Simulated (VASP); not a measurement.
# CrTe2 (P-3m1) in VASP: notebook, part 2 of 2

VASP 6.6.1.

## Step 3: Single point, PBEsol, collinear spin, ferromagnetic start

This run uses another cell than the first one, of 24.71 Å³/atom.

File INCAR:

```
PREC = Accurate
ENCUT = 520
EDIFF = 1E-6
ISMEAR = -1
SIGMA = 0.15
LREAL = F
LASPH = T
NELM = 150
ALGO = Normal
ISIF = 2
LWAVE = F
LCHARG = F
ISPIN = 2
MAGMOM = 2.1 0 0
LORBIT = 11
LMAXMIX = 4
GGA = PS
NBANDS = 23
```

File KPOINTS:

```
Automatic mesh
0
Gamma
  9 9 5
```

File POSCAR:

```
CrTe2
1.0
    3.7641576332      0.0000000000      0.0000000000
   -1.8820788214      3.2598561377      0.0000000000
    0.0000000000      0.0000000000      6.0405196684
Cr Te
1 2
Direct
    0.0000000000      0.0000000000      0.5000000000
    0.3333333333      0.6666666667      0.2521245300
    0.6666666667      0.3333333333      0.7478754700
```

Potentials or basis: VASP PAW PBE potentials, release 64 (Cr_pv, Te).

Command:

```console
> cat potpaw_PBE.64/Cr_pv/POTCAR potpaw_PBE.64/Te/POTCAR > POTCAR
> mpirun -np 1 vasp_std > vasp.out
```

Wall time 2.5 min (1 thread of Intel Xeon Platinum 8259CL at 2.50GHz (Skylake/Cascade Lake), shared host); peak memory 0.3 GiB.

Results (log left out):

```yaml
Free_energy: -17.7904 eV
Pressure: 0.9 GPa
Largest_force: 0.375 eV/Å
Net_moment: 2.41 μB per cell
Site_moments: Cr +2.62; Te -0.14 μB
Valence_electrons_inside_the_program's_atomic_spheres: Cr 10.77; Te 3.40
```

Forces on the atoms (eV/Å):
```
Cr   0.000  0.000  0.000
Te   0.000  0.000 -0.375
Te   0.000  0.000  0.375
```

Stress tensor (GPa, compression positive):
```
0.84 0.00 0.00
0.00 0.84 0.00
0.00 0.00 0.97
```

Levels at points of the mesh, in eV from the Fermi level:
Spin up:
```csv
k point,band 9,band 10,band 11,band 12,band 13,band 14,band 15,band 16,band 17,band 18
"(0.00, 0.00, 0.00)",-1.28,-1.28,-0.99,1.11,1.11,1.48,2.66,2.66,4.80,6.27
```
Spin down:
| k point | band 8 | band 9 | band 10 | band 11 | band 12 | band 13 | band 14 | band 15 |
| --- | --- | --- | --- | --- | --- | --- | --- | --- |
| (0.00, 0.00, 0.00) | -1.84 | 0.97 | 0.97 | 1.04 | 1.04 | 1.31 | 1.37 | 3.49 |

Caveat: an empty level that is flat over the whole mesh marks a ghost state of the potentials, not a band; the PAW data sets were made with another functional, which shifts forces and pressure a little; spin-orbit coupling is left out, which moves the levels of the heavy elements; this functional lacks dispersion, which binds layers or chains, so the pressure and a relaxed spacing across them are unreliable; a cell with one magnetic atom can't hold antiferromagnetic order, which such compounds often take.

## Step 4: Single point, PBEsol, collinear spin, ferromagnetic start

This run uses another cell than the first one, of 25.37 Å³/atom.

File INCAR:

```
SYSTEM = CrTe2
PREC = Accurate
ENCUT = 520
EDIFF = 1E-6
ISMEAR = -1
SIGMA = 0.15
LREAL = .FALSE.
LASPH = .TRUE.
NELM = 150
ALGO = Normal
ISIF = 2
LWAVE = .FALSE.
LCHARG = .FALSE.
ISPIN = 2
MAGMOM = 2.1 0 0
LORBIT = 11
LMAXMIX = 4
GGA = PS
NBANDS = 23
```

File KPOINTS:

```
Automatic mesh
0
G
  9 9 5
  0 0 0
```

File POSCAR:

```
CrTe2
1.0
    3.7977679619      0.0000000000      0.0000000000
   -1.8988839858      3.2889635362      0.0000000000
    0.0000000000      0.0000000000      6.0944557336
Cr Te
1 2
Direct
    0.0000000000      0.0000000000      0.5000000000
    0.3333333333      0.6666666667      0.2521245300
    0.6666666667      0.3333333333      0.7478754700
```

Potentials or basis: VASP PAW PBE potentials, release 64 (Cr_pv, Te).

Command:

```console
> cat potpaw_PBE.64/Cr_pv/POTCAR potpaw_PBE.64/Te/POTCAR > POTCAR
> mpirun -np 1 vasp_std > vasp.out
```

OUTCAR:

```text
SYSTEM = CrTe2
   PREC = Accurate
   ENCUT = 520
   EDIFF = 1E-6
   ISMEAR = -1
   LREAL = .FALSE.
   LASPH = .TRUE.
   NELM = 150
   ISIF = 2
   ISPIN = 2
   LORBIT = 11
   GGA = PS

 ion  position               nearest neighbor table
   1  0.000  0.000  0.500-   3 2.66   2 2.66   3 2.66   2 2.66   3 2.66   2 2.66
   2  0.333  0.667  0.252-   1 2.66   1 2.66   1 2.66
   3  0.667  0.333  0.748-   1 2.66   1 2.66   1 2.66

  LATTYP: Found a hexagonal cell.
 ALAT       =     3.7977679619
 C/A-ratio  =     1.6047467341

  Lattice vectors:

 A1 = (   3.7977679619,   0.0000000000,   0.0000000000)
 A2 = (  -1.8988839858,   3.2889635362,   0.0000000000)
 A3 = (   0.0000000000,   0.0000000000,   6.0944557336)

Analysis of symmetry for initial positions (statically):
=====================================================================
 Subroutine PRICEL returns:
 Original cell was already a primitive cell.
[... 1443 lines left out ...]
     22      16.5528      0.00000
     23      16.6381      0.00000

 [... further k-points ...]

------------------------ aborting loop because EDIFF is reached ----------------------------------------

  FORCE on cell =-STRESS in cart. coord.  units (eV):
  Direction    XX          YY          ZZ          XY          YZ          ZX
  --------------------------------------------------------------------------------------
  -------------------------------------------------------------------------------------
  Total       -0.4634888     -0.4634888     -0.3472643      0.0000000      0.0000000     -0.0000000
  in kB       -9.7550033     -9.7550033     -7.3088375      0.0000000      0.0000000     -0.0000000
  external PRESSURE =      -8.9396147 kB  Pullay stress =       0.0000000 kB

 VOLUME and BASIS-vectors are now :
 -----------------------------------------------------------------------------
  energy-cutoff  :      520.00
  volume of cell :       76.12
      direct lattice vectors                 reciprocal lattice vectors
     3.797767962  0.000000000  0.000000000     0.263312559  0.152023577  0.000000000
    -1.898883986  3.288963536  0.000000000     0.000000000  0.304047153  0.000000000
     0.000000000  0.000000000  6.094455734     0.000000000  0.000000000  0.164083561

 POSITION                                       TOTAL-FORCE (eV/Angst)
 -----------------------------------------------------------------------------------
      0.00000      0.00000      3.04723         0.000000      0.000000      0.000000
     -0.00000      2.19264      1.53656         0.000000     -0.000000     -0.155885
      1.89888      1.09632      4.55789        -0.000000      0.000000      0.155885
 -----------------------------------------------------------------------------------
    total drift:                               -0.000000     -0.000000      0.000000

  FREE ENERGIE OF THE ION-ELECTRON SYSTEM (eV)
  ---------------------------------------------------
  free  energy   TOTEN  =       -17.7904349248 eV

  energy  without entropy=      -17.6739996281  energy(sigma->0) =      -17.73221728

 total charge

# of ion       s       p       d       tot
------------------------------------------
    1        0.290   6.257   4.175  10.721
    2        1.385   1.956   0.044   3.386
    3        1.385   1.956   0.044   3.386
--------------------------------------------------
tot          3.060  10.169   4.263  17.492

 magnetization (x)

# of ion       s       p       d       tot
------------------------------------------
    1        0.039   0.026   2.598   2.662
    2       -0.004  -0.151   0.007  -0.148
    3       -0.004  -0.151   0.007  -0.148
--------------------------------------------------
tot          0.031  -0.277   2.613   2.366
```

Wall time 2.7 min (1 thread of Intel Xeon Platinum 8259CL at 2.50GHz (Skylake/Cascade Lake), shared host); peak memory 0.3 GiB.

Results:

- Free energy: -17.7904 eV
- Pressure: -0.9 GPa
- Largest force: 0.156 eV/Å
- Net moment: 2.43 μB per cell
- Site moments: Cr +2.66; Te -0.15 μB
- Valence electrons inside the program's atomic spheres: Cr 10.72; Te 3.39

Forces on the atoms (eV/Å):
```
Cr   0.000  0.000  0.000
Te   0.000  0.000 -0.156
Te   0.000  0.000  0.156
```

Caveat: an empty level that is flat over the whole mesh marks a ghost state of the potentials, not a band; the PAW data sets were made with another functional, which shifts forces and pressure a little; spin-orbit coupling is left out, which moves the levels of the heavy elements; this functional lacks dispersion, which binds layers or chains, so the pressure and a relaxed spacing across them are unreliable; a cell with one magnetic atom can't hold antiferromagnetic order, which such compounds often take.

## Step 5: Single point, PBEsol, collinear spin, ferromagnetic start

This run uses another cell than the first one, of 26.04 Å³/atom.

File INCAR:

```
SYSTEM = CrTe2
PREC     = Accurate       ! precision mode
ENCUT    = 520            ! plane-wave cutoff, eV
EDIFF    = 1E-7           ! SCF threshold, eV
ISMEAR   = -1             ! smearing method
SIGMA    = 0.15           ! smearing width, eV
LREAL    = .FALSE.        ! projectors in reciprocal space
LASPH    = .TRUE.         ! aspherical terms in the spheres
NELM     = 150            ! most SCF steps
ALGO     = Normal         ! electronic algorithm
ISIF     = 2              ! what is computed and relaxed
LWAVE    = .FALSE.        ! write WAVECAR
LCHARG   = .TRUE.         ! write CHGCAR
ISPIN    = 2              ! spin polarisation
MAGMOM   = 2.1 0 0        ! initial moments
LORBIT   = 11             ! projections on sites
LMAXMIX  = 4              ! l up to which the mixer works
GGA      = PS             ! functional
LELF     = .TRUE.         ! ELF
LVHAR    = .TRUE.       
NBANDS   = 23             ! bands
```

File KPOINTS:

```
regular mesh
0
G
  9 9 5
  0 0 0
```

File POSCAR:

```
CrTe2
1.0
    3.8307936888      0.0000000000      0.0000000000
   -1.9153968493      3.3175646547      0.0000000000
    0.0000000000      0.0000000000      6.1474536610
Cr Te
1 2
Direct
    0.0000000000      0.0000000000      0.5000000000
    0.3333333333      0.6666666667      0.2521245300
    0.6666666667      0.3333333333      0.7478754700
```

Command:

```console
> cat potpaw_PBE.64/Cr_pv/POTCAR potpaw_PBE.64/Te/POTCAR > POTCAR
> mpirun -np 1 vasp_std > vasp.out
```

Run time: 2.7 min. Hardware: 1 thread of Intel Xeon Platinum 8259CL at 2.50GHz (Skylake/Cascade Lake), shared host; peak memory 0.3 GiB.

Results (log left out):

| Quantity | Value |
| --- | --- |
| Free energy | -17.7697 eV |
| Pressure | -2.4 GPa |
| Largest force | 0.041 eV/Å |
| Net moment | 2.45 μB per cell |
| Site moments | Cr +2.71; Te -0.16 μB |
| Valence electrons inside the program's atomic spheres | Cr 10.68; Te 3.37 |

Forces in eV/Å, atoms in the order of the input:
```
Cr   0.000  0.000  0.000
Te   0.000  0.000  0.041
Te   0.000  0.000 -0.041
```

Stress tensor (GPa, compression positive):
```
-2.53  0.00  0.00
 0.00 -2.53  0.00
 0.00  0.00 -2.18
```

Levels at points of the mesh, in eV from the Fermi level:
Spin up:
```csv
k point,band 11,band 12,band 13,band 14,band 15,band 16
"(0.00, 0.00, 0.00)",-0.93,1.04,1.04,1.39,2.50,2.50
```
Spin down:
| k point | band 8 | band 9 | band 10 | band 11 | band 12 | band 13 | band 14 | band 15 |
| --- | --- | --- | --- | --- | --- | --- | --- | --- |
| (0.00, 0.00, 0.00) | -1.65 | 0.94 | 0.94 | 1.15 | 1.15 | 1.26 | 1.46 | 3.38 |

Caveat: an empty level that is flat over the whole mesh marks a ghost state of the potentials, not a band; the PAW data sets were made with another functional, which shifts forces and pressure a little; spin-orbit coupling is left out, which moves the levels of the heavy elements; this functional lacks dispersion, which binds layers or chains, so the pressure and a relaxed spacing across them are unreliable; a cell with one magnetic atom can't hold antiferromagnetic order, which such compounds often take.

## Step 6: Summary

| cell | gap on the mesh (eV) | pressure (GPa) | moment (μB) | largest force (eV/Å) |
| --- | --- | --- | --- | --- |
| a = 3.730, b = 3.730, c = 5.986 Å, angles 90.0, 90.0, 120.0°, 3 atoms | none | 2.9 | 2.39 | 0.62 |
| a = 3.764, b = 3.764, c = 6.041 Å, angles 90.0, 90.0, 120.0°, 3 atoms | none | 0.9 | 2.41 | 0.37 |
| a = 3.798, b = 3.798, c = 6.094 Å, angles 90.0, 90.0, 120.0°, 3 atoms | none | -0.9 | 2.43 | 0.16 |
| a = 3.831, b = 3.831, c = 6.147 Å, angles 90.0, 90.0, 120.0°, 3 atoms | none | -2.4 | 2.45 | 0.04 |

Alike in all rows: task single point; level PBEsol; potentials or basis VASP PAW PBE potentials, release 64 (Cr_pv, Te); spin collinear, ferromagnetic start; k mesh 9 × 9 × 5; cutoff (eV) 520; smearing fermi-dirac 0.15 eV.

Caveats: an empty level that is flat over the whole mesh marks a ghost state of the potentials, not a band; the PAW data sets were made with another functional, which shifts forces and pressure a little; spin-orbit coupling is left out, which moves the levels of the heavy elements; this functional lacks dispersion, which binds layers or chains, so the pressure and a relaxed spacing across them are unreliable; a cell with one magnetic atom can't hold antiferromagnetic order, which such compounds often take.

Absolute energies hang on the potentials; compare differences alone.
